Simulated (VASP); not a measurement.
YNi2B2 under changes of volume

One of the cells (11.843 Å³/atom); the others are scaled copies at fixed shape and fractional positions:

```
Y Ni B
1.0
    -1.78638    1.78638    4.63910
     1.78638   -1.78638    4.63910
     1.78638    1.78638   -4.63910
Y Ni B
1 2 2
Direct
  0.00000 0.00000 0.00000
  0.25000 0.75000 0.50000
  0.75000 0.25000 0.50000
  0.62217 0.62217 0.00000
  0.37783 0.37783 0.00000
```

The cell comes from a database or a generator and needn't be the stable form of this composition.

* Program: VASP 6.6.1
* Functional: PBE
* Potentials or basis: VASP PAW PBE potentials, release 64 (Y_sv, Ni, B)
* Cutoff: 520 eV
* k mesh: 11 × 11 × 11
* Occupations: fermi-dirac, width 0.05 eV
* Spin: collinear spin, ferromagnetic start
* Starting moments: [0.0, 1.0, 1.0, 0.0, 0.0] μB

| volume (Å³/atom) | energy over the lowest point (meV/atom) | pressure (GPa) | largest force (eV/Å) |
| --- | --- | --- | --- |
| 10.914 | 19.45 | 11.2 | 0.284 |
| 11.147 | 6.63 | 6.7 | 0.168 |
| 11.379 | 0.00 | 2.6 | 0.061 |
| 11.843 | 2.92 | -4.3 | 0.129 |
| 12.076 | ? | ? | ? |
| 12.308 | 23.96 | -10.0 | 0.293 |

Task: What does the run at 12.076 Å³/atom give?

Result: Energy over the lowest point 11.40 meV/atom; pressure -7.3 GPa; largest force 0.214 eV/Å.

Worked out: A Birch-Murnaghan fit of order 3 (a polynomial in V^(-2/3)) to the other rows has its minimum at 11.54 Å³/atom with B0 = V·E''(V) = 177 GPa and B' = 4.2 at fixed shape and positions, which overstates the stiffness. It gives 11.42 meV/atom at 12.076 Å³/atom, against the run's 11.40, and -dE/dV = -7.3 GPa, against -7.3.

Energies are extrapolated to zero smearing.

Time and hardware: 6 timed runs behind this (PBE equation of state; inputs of 5 atoms) needed 7.4 to 8.3 min of wall time each (median 7.6 min), on one MPI rank of Intel Xeon 6975P-C (Granite Rapids). Launch command: `mpirun -np 1 vasp_std > vasp.out`. The hosts were shared with other jobs, which can slow a run.
